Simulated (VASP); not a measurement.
# CrSBr (Pmmn): band edges, masses and strain, part 3 of 3

Aim: the gap of CrSBr, the masses at its band edges and their response to strain. The start is a computed cell from the Materials Project.

VASP 6.6.1; LDA, spin-polarised from a ferromagnetic start; plane waves and PAW (Cr_pv, S, Br).

Still holding for the runs below: The magnetic state follows from one typed start and may not be the lowest.

So far, least gap on mesh and path (eV): step 3 (bands on a dense mesh) 0.120; step 4 (k-mesh 8×6×4, points per path segment 16) 0.120; step 6 (k-mesh 8×6×4, points per path segment 16, strain hydrostatic …) 0.127; step 10 (k-mesh 8×6×4, points per path segment 16, strain along x -0.5 %) 0.118.

## (12) Bands of the strained cell, strain along x 0.5 %

Contents of INCAR:

```
SYSTEM = CrSBr
PREC = Accurate
ENCUT = 400
EDIFF = 1E-06
NELM = 100
ISMEAR = 0
SIGMA = 0.02
LREAL = .FALSE.
ALGO = Normal
GGA = CA
NBANDS = 44
ISPIN = 2
MAGMOM = 3 3 0 0 0 0
LMAXMIX = 4
LORBIT = 11
LWAVE = .FALSE.
LCHARG = .FALSE.
KPAR = 4
ISIF = 2
```

Contents of POSCAR:

```
CrSBr
1.0
    3.5581582800      0.0000000000      0.0000000000
    0.0000000000      4.7554720000      0.0000000000
    0.0000000000      0.0000000000      8.3940420000
Cr S Br
2 2 2
Direct
    0.5000000000      0.0000000000      0.8834701750
    0.0000000000      0.5000000000      0.1165298250
    0.5000000000      0.5000000000      0.9338671303
    0.0000000000      0.0000000000      0.0661328697
    0.0000000000      0.0000000000      0.6770470523
    0.5000000000      0.5000000000      0.3229529477
```

Contents of KPOINTS:

```
Automatic mesh
0
Gamma
8 6 4
0 0 0
```

Contents of KPOINTS_OPT:

```
Line mode
16
Line-mode
Reciprocal
  0.00000000   0.00000000   0.00000000 GAMMA
  0.50000000   0.00000000   0.00000000 X

  0.50000000   0.00000000   0.00000000 X
  0.50000000   0.50000000   0.00000000 S

  0.50000000   0.50000000   0.00000000 S
  0.00000000   0.50000000   0.00000000 Y

  0.00000000   0.50000000   0.00000000 Y
  0.00000000   0.00000000   0.00000000 GAMMA

  0.00000000   0.00000000   0.00000000 GAMMA
  0.00000000   0.00000000   0.50000000 Z

  0.00000000   0.00000000   0.50000000 Z
  0.50000000   0.00000000   0.50000000 U

  0.50000000   0.00000000   0.50000000 U
  0.50000000   0.50000000   0.50000000 R

  0.50000000   0.50000000   0.50000000 R
  0.00000000   0.50000000   0.50000000 T

  0.00000000   0.50000000   0.50000000 T
  0.00000000   0.00000000   0.50000000 Z

  0.00000000   0.50000000   0.00000000 Y
  0.00000000   0.50000000   0.50000000 T

  0.50000000   0.00000000   0.50000000 U
  0.50000000   0.00000000   0.00000000 X

  0.50000000   0.50000000   0.00000000 S
  0.50000000   0.50000000   0.50000000 R
```

The projector-augmented-wave data sets are Cr_pv, S and Br (LDA family, release 64).

On the command line:

```
> mpirun -np 4 vasp_std
```

The job ended after 2.2 min (4 MPI ranks of Intel Xeon 6975P-C (Granite Rapids), shared host; peak memory 2.7 GiB).

The run ends at a pressure of -3.60 GPa, with forces up to 6.3e-4 eV/Å.

## (13) Strained cell, atoms relaxed

INCAR, as its differences from that of step 12:

```diff
@@ -10,3 +10,3 @@
 GGA = CA
-NBANDS = 44
+NBANDS = 34
 ISPIN = 2
@@ -18,2 +18,5 @@
 KPAR = 4
+IBRION = 2
+NSW = 30
 ISIF = 2
+EDIFFG = -0.003
```

Contents of POSCAR:

```
CrSBr
1.0
    3.5404560000      0.0000000000      0.0000000000
    0.0000000000      4.7316946400      0.0000000000
    0.0000000000      0.0000000000      8.3940420000
Cr S Br
2 2 2
Direct
    0.5000000000      0.0000000000      0.8832352131
    0.0000000000      0.5000000000      0.1167647869
    0.5000000000      0.5000000000      0.9335756368
    0.0000000000      0.0000000000      0.0664243632
    0.0000000000      0.0000000000      0.6762294748
    0.5000000000      0.5000000000      0.3237705252
```

KPOINTS is that of step 12.

On the command line:

```
> mpirun -np 4 vasp_std
```

Elapsed: 1.8 min, on 4 MPI ranks; peak memory 1.5 GiB.

## (14) Bands of the strained cell

INCAR, as its differences from that of step 13:

```diff
@@ -10,3 +10,3 @@
 GGA = CA
-NBANDS = 34
+NBANDS = 44
 ISPIN = 2
@@ -18,5 +18,2 @@
 KPAR = 4
-IBRION = 2
-NSW = 30
 ISIF = 2
-EDIFFG = -0.003
```

Contents of POSCAR:

```
CrSBr
1.0
    3.5404560000      0.0000000000      0.0000000000
    0.0000000000      4.7316946400      0.0000000000
    0.0000000000      0.0000000000      8.3940420000
Cr S Br
2 2 2
Direct
    0.5000000000      0.0000000000      0.8828534178
    0.0000000000      0.5000000000      0.1171465822
    0.5000000000      0.5000000000      0.9337493629
    0.0000000000      0.0000000000      0.0662506371
    0.0000000000      0.0000000000      0.6757453132
    0.5000000000      0.5000000000      0.3242546868
```

KPOINTS is that of step 13.

KPOINTS_OPT is that of step 12.

On the command line:

```
> mpirun -np 4 vasp_std
```

Elapsed: 2.1 min, on 4 MPI ranks; peak memory 2.7 GiB; 8.3 min of CPU time.

The run ends at a pressure of -3.24 GPa, with forces up to 0.0017 eV/Å.

## (15) Strained cell, atoms relaxed

INCAR, as its differences from that of step 14:

```diff
@@ -10,3 +10,3 @@
 GGA = CA
-NBANDS = 44
+NBANDS = 34
 ISPIN = 2
@@ -18,2 +18,5 @@
 KPAR = 4
+IBRION = 2
+NSW = 30
 ISIF = 2
+EDIFFG = -0.003
```

Contents of POSCAR:

```
CrSBr
1.0
    3.5404560000      0.0000000000      0.0000000000
    0.0000000000      4.7792493600      0.0000000000
    0.0000000000      0.0000000000      8.3940420000
Cr S Br
2 2 2
Direct
    0.5000000000      0.0000000000      0.8832352131
    0.0000000000      0.5000000000      0.1167647869
    0.5000000000      0.5000000000      0.9335756368
    0.0000000000      0.0000000000      0.0664243632
    0.0000000000      0.0000000000      0.6762294748
    0.5000000000      0.5000000000      0.3237705252
```

KPOINTS is that of step 14.

On the command line:

```
> mpirun -np 4 vasp_std
```

It took 87 s on 4 MPI ranks; peak memory 1.6 GiB; 5.7 min of CPU time.

## (16) Bands of the strained cell

INCAR, as its differences from that of step 15:

```diff
@@ -10,3 +10,3 @@
 GGA = CA
-NBANDS = 34
+NBANDS = 44
 ISPIN = 2
@@ -18,5 +18,2 @@
 KPAR = 4
-IBRION = 2
-NSW = 30
 ISIF = 2
-EDIFFG = -0.003
```

Contents of POSCAR:

```
CrSBr
1.0
    3.5404560000      0.0000000000      0.0000000000
    0.0000000000      4.7792493600      0.0000000000
    0.0000000000      0.0000000000      8.3940420000
Cr S Br
2 2 2
Direct
    0.5000000000      0.0000000000      0.8836753365
    0.0000000000      0.5000000000      0.1163246635
    0.5000000000      0.5000000000      0.9332669496
    0.0000000000      0.0000000000      0.0667330504
    0.0000000000      0.0000000000      0.6766276168
    0.5000000000      0.5000000000      0.3233723832
```

KPOINTS is that of step 15.

KPOINTS_OPT is that of step 14.

On the command line:

```
> mpirun -np 4 vasp_std
```

It took 2.1 min on 4 MPI ranks; peak memory 2.6 GiB.

The run ends at a pressure of -3.62 GPa, with forces up to 0.0027 eV/Å.

## (17) Strained cell, atoms relaxed

INCAR, as its differences from that of step 16:

```diff
@@ -10,3 +10,3 @@
 GGA = CA
-NBANDS = 44
+NBANDS = 34
 ISPIN = 2
@@ -18,2 +18,5 @@
 KPAR = 4
+IBRION = 2
+NSW = 30
 ISIF = 2
+EDIFFG = -0.003
```

Contents of POSCAR:

```
CrSBr
1.0
    3.5404560000      0.0000000000      0.0000000000
    0.0000000000      4.7554720000      0.0000000000
    0.0000000000      0.0000000000      8.3520717900
Cr S Br
2 2 2
Direct
    0.5000000000      0.0000000000      0.8832352131
    0.0000000000      0.5000000000      0.1167647869
    0.5000000000      0.5000000000      0.9335756368
    0.0000000000      0.0000000000      0.0664243632
    0.0000000000      0.0000000000      0.6762294748
    0.5000000000      0.5000000000      0.3237705252
```

KPOINTS is that of step 16.

On the command line:

```
> mpirun -np 4 vasp_std
```

It took 1.9 min on 4 MPI ranks; peak memory 1.5 GiB.

The relaxation ends 0.2 meV an atom lower, with a largest force of 0.0027 eV/Å.

## (18) Bands of the strained cell

INCAR, as its differences from that of step 17:

```diff
@@ -10,3 +10,3 @@
 GGA = CA
-NBANDS = 34
+NBANDS = 44
 ISPIN = 2
@@ -18,5 +18,2 @@
 KPAR = 4
-IBRION = 2
-NSW = 30
 ISIF = 2
-EDIFFG = -0.003
```

Contents of POSCAR:

```
CrSBr
1.0
    3.5404560000      0.0000000000      0.0000000000
    0.0000000000      4.7554720000      0.0000000000
    0.0000000000      0.0000000000      8.3520717900
Cr S Br
2 2 2
Direct
    0.5000000000      0.0000000000      0.8826255557
    0.0000000000      0.5000000000      0.1173744443
    0.5000000000      0.5000000000      0.9332185772
    0.0000000000      0.0000000000      0.0667814228
    0.0000000000      0.0000000000      0.6745080963
    0.5000000000      0.5000000000      0.3254919037
```

KPOINTS is that of step 17.

KPOINTS_OPT is that of step 16.

On the command line:

```
> mpirun -np 4 vasp_std
```

Wall time 2 min (4 MPI ranks); peak memory 2.7 GiB; 8.2 min of CPU time.

Spin up. Electronic bands along the path, in eV, zero at the valence-band top; v1 is the highest filled band, c1 the lowest empty one:

| point | v4 | v3 | v2 | v1 | c1 | c2 | c3 | c4 |
| --- | --- | --- | --- | --- | --- | --- | --- | --- |
| Γ | -1.07 | -1.01 | -0.39 | -0.16 | 0.22 | 0.28 | 1.72 | 1.87 |
| 0.47 of the way | -0.70 | -0.69 | -0.39 | -0.35 | 0.22 | 0.24 | 1.24 | 1.25 |
| X | -0.95 | -0.95 | -0.52 | -0.52 | 0.18 | 0.18 | 1.61 | 1.61 |
| 0.53 of the way | -0.92 | -0.92 | -0.63 | -0.63 | 1.41 | 1.41 | 1.70 | 1.70 |
| S | -0.91 | -0.91 | -0.56 | -0.56 | 1.78 | 1.78 | 2.26 | 2.26 |
| 0.47 of the way | -0.68 | -0.68 | -0.53 | -0.53 | 1.37 | 1.37 | 2.31 | 2.31 |
| Y | -0.71 | -0.71 | -0.44 | -0.44 | 2.01 | 2.01 | 2.17 | 2.17 |
| 0.53 of the way | -0.86 | -0.82 | -0.67 | -0.62 | 1.07 | 1.73 | 1.81 | 1.97 |
| Γ | -1.07 | -1.01 | -0.39 | -0.16 | 0.22 | 0.28 | 1.72 | 1.87 |
| 0.53 of the way | -1.07 | -1.05 | -0.50 | -0.06 | 0.14 | 0.36 | 1.75 | 1.86 |
| Z | -1.07 | -1.07 | -0.56 | 0.00 | 0.12 | 0.39 | 1.81 | 1.82 |
| 0.53 of the way | -0.75 | -0.51 | -0.45 | -0.37 | 0.19 | 0.27 | 0.90 | 1.25 |
| U | -0.95 | -0.95 | -0.51 | -0.51 | 0.19 | 0.19 | 1.60 | 1.60 |
| 0.47 of the way | -0.92 | -0.92 | -0.65 | -0.65 | 1.19 | 1.19 | 1.69 | 1.69 |
| R | -0.92 | -0.92 | -0.61 | -0.61 | 1.68 | 1.68 | 2.18 | 2.18 |
| 0.53 of the way | -0.61 | -0.61 | -0.43 | -0.43 | 1.40 | 1.40 | 2.35 | 2.35 |
| T | -0.71 | -0.71 | -0.53 | -0.53 | 2.01 | 2.01 | 2.09 | 2.09 |
| 0.47 of the way | -0.81 | -0.78 | -0.70 | -0.68 | 1.13 | 1.89 | 1.95 | 2.07 |
| Z | -1.07 | -1.07 | -0.56 | 0.00 | 0.12 | 0.39 | 1.81 | 1.82 |
| jump to Y | -0.71 | -0.71 | -0.44 | -0.44 | 2.01 | 2.01 | 2.17 | 2.17 |
| 0.53 of the way | -0.71 | -0.71 | -0.48 | -0.48 | 2.01 | 2.01 | 2.12 | 2.12 |
| T | -0.71 | -0.71 | -0.53 | -0.53 | 2.01 | 2.01 | 2.09 | 2.09 |
| jump to U | -0.95 | -0.95 | -0.51 | -0.51 | 0.19 | 0.19 | 1.60 | 1.60 |
| 0.47 of the way | -0.95 | -0.95 | -0.51 | -0.51 | 0.18 | 0.18 | 1.61 | 1.61 |
| X | -0.95 | -0.95 | -0.52 | -0.52 | 0.18 | 0.18 | 1.61 | 1.61 |
| jump to S | -0.91 | -0.91 | -0.56 | -0.56 | 1.78 | 1.78 | 2.26 | 2.26 |

Of the projections kept (Cr, S, Br), the largest for each band there; the rest of the weight can lie on other orbitals:

```
point       v4       v3       v2       v1       c1       c2       c3       c4
    Γ  Cr 1.00  Cr 0.67  Cr 0.59  Cr 0.76  Cr 0.85  Cr 0.79  Cr 0.62  Cr 0.58
    X  Cr 0.99  Cr 0.99  Cr 0.73  Cr 0.73  Cr 0.87  Cr 0.87  Cr 0.70  Cr 0.70
    S  Cr 0.99  Cr 0.99  Cr 0.86  Cr 0.86  Cr 0.68  Cr 0.68  Cr 0.63  Cr 0.63
    Y  Cr 0.80  Cr 0.80  Cr 0.84  Cr 0.84  Cr 0.61  Cr 0.61  Cr 0.65  Cr 0.65
    Γ  Cr 1.00  Cr 0.67  Cr 0.59  Cr 0.76  Cr 0.85  Cr 0.79  Cr 0.62  Cr 0.58
    Z  Cr 0.79  Cr 1.00  Cr 0.66  Cr 0.70  Cr 0.91  Cr 0.77  Cr 0.61  Cr 0.58
```

Spin up: The path shows a direct gap of 0.12 eV (valence top at Z, conduction bottom at Z).

## (19) Strained cell, atoms relaxed

INCAR, as its differences from that of step 18:

```diff
@@ -10,3 +10,3 @@
 GGA = CA
-NBANDS = 44
+NBANDS = 34
 ISPIN = 2
@@ -18,2 +18,5 @@
 KPAR = 4
+IBRION = 2
+NSW = 30
 ISIF = 2
+EDIFFG = -0.003
```

Contents of POSCAR:

```
CrSBr
1.0
    3.5404560000      0.0000000000      0.0000000000
    0.0000000000      4.7554720000      0.0000000000
    0.0000000000      0.0000000000      8.4360122100
Cr S Br
2 2 2
Direct
    0.5000000000      0.0000000000      0.8832352131
    0.0000000000      0.5000000000      0.1167647869
    0.5000000000      0.5000000000      0.9335756368
    0.0000000000      0.0000000000      0.0664243632
    0.0000000000      0.0000000000      0.6762294748
    0.5000000000      0.5000000000      0.3237705252
```

KPOINTS is that of step 18.

On the command line:

```
> mpirun -np 4 vasp_std
```

The job ended after 1.7 min (4 MPI ranks; peak memory 1.5 GiB).

## (20) Bands of the strained cell

INCAR, as its differences from that of step 19:

```diff
@@ -10,3 +10,3 @@
 GGA = CA
-NBANDS = 34
+NBANDS = 44
 ISPIN = 2
@@ -18,5 +18,2 @@
 KPAR = 4
-IBRION = 2
-NSW = 30
 ISIF = 2
-EDIFFG = -0.003
```

Contents of POSCAR:

```
CrSBr
1.0
    3.5404560000      0.0000000000      0.0000000000
    0.0000000000      4.7554720000      0.0000000000
    0.0000000000      0.0000000000      8.4360122100
Cr S Br
2 2 2
Direct
    0.5000000000      0.0000000000      0.8838434251
    0.0000000000      0.5000000000      0.1161565749
    0.5000000000      0.5000000000      0.9338298885
    0.0000000000      0.0000000000      0.0661701115
    0.0000000000      0.0000000000      0.6778610732
    0.5000000000      0.5000000000      0.3221389268
```

KPOINTS is that of step 19.

KPOINTS_OPT is that of step 18.

On the command line:

```
> mpirun -np 4 vasp_std
```

The job ended after 2 min (4 MPI ranks; peak memory 2.6 GiB; 8.1 min of CPU time).

The run ends at a pressure of -3.41 GPa, with forces up to 0.0026 eV/Å.

## (21) Deformation of the gap

This step: gap under strain, LDA; plane waves and PAW (VASP 6.6.1).

The slopes are differences of the gaps above.

This step runs nothing: it gathers the runs above.

Linear strain along the axis, or along all three, without spin-orbit coupling; gaps are the least on mesh and path; a direction without two finished runs is left out; the two slopes differ by curvature, or where strain splits an edge or moves it to another point. Gap under strain:

```csv
strain,gap at -0.5 % (eV),gap unstrained (eV),gap at +0.5 % (eV),slope under compression (eV per unit strain),slope under tension (eV per unit strain)
hydrostatic,0.1268,0.12,0.1135,-1.36,-1.3
along x,0.1184,0.12,0.1222,0.32,0.44
along y,0.1339,0.12,0.1072,-2.78,-2.56
along z,0.1153,0.12,0.125,0.94,1
```

## (22) Results

- gap, LDA: 0.120 eV

What this shows: In this Pmmn structure the LDA gap is 0.12 eV and direct. Stretching all axes by 0.5 % moves the gap by -6 meV. Masses were not obtained, since this series takes them only for runs with one spin channel.

Calculation against experiment:

| quantity | measured | LDA |
| --- | --- | --- |
| band gap (direct gap) (eV) | 1.2 | 0.12 (-1.08 eV) |

Measured values from arxiv:2303.17926 (2023).

**Verdict.** The band gap is off by -1.08 eV. Local and semilocal functionals usually give gaps below the measured ones. An optical gap can lie under the band gap by the exciton's binding. Zero-point and thermal motion shift the measured gap. The magnetic state of these runs (an ordered one) need not be that of the sample, so the match is not graded.

[Lines on the potential files, build, host, timing and source positions are cut from VASP's logs without a mark.]

[Logs are printed without paths, hosts, clocks, repeated set-up lines and the standing remarks that a program may print on its own settings, such as how far it seeks lower states.]

[Hosts, paths, dates, database ids (printed as entryN), source tags and the programs' standing remarks are cut or masked in the printed files.]

[In band tables of VASP the shares of atoms and orbitals are scaled to a sum of 1 inside the atoms' spheres.]

[Gaps and slopes under strain along one axis are those of the sampled path and mesh points; where strain splits equal valleys, another of them can be the edge.]
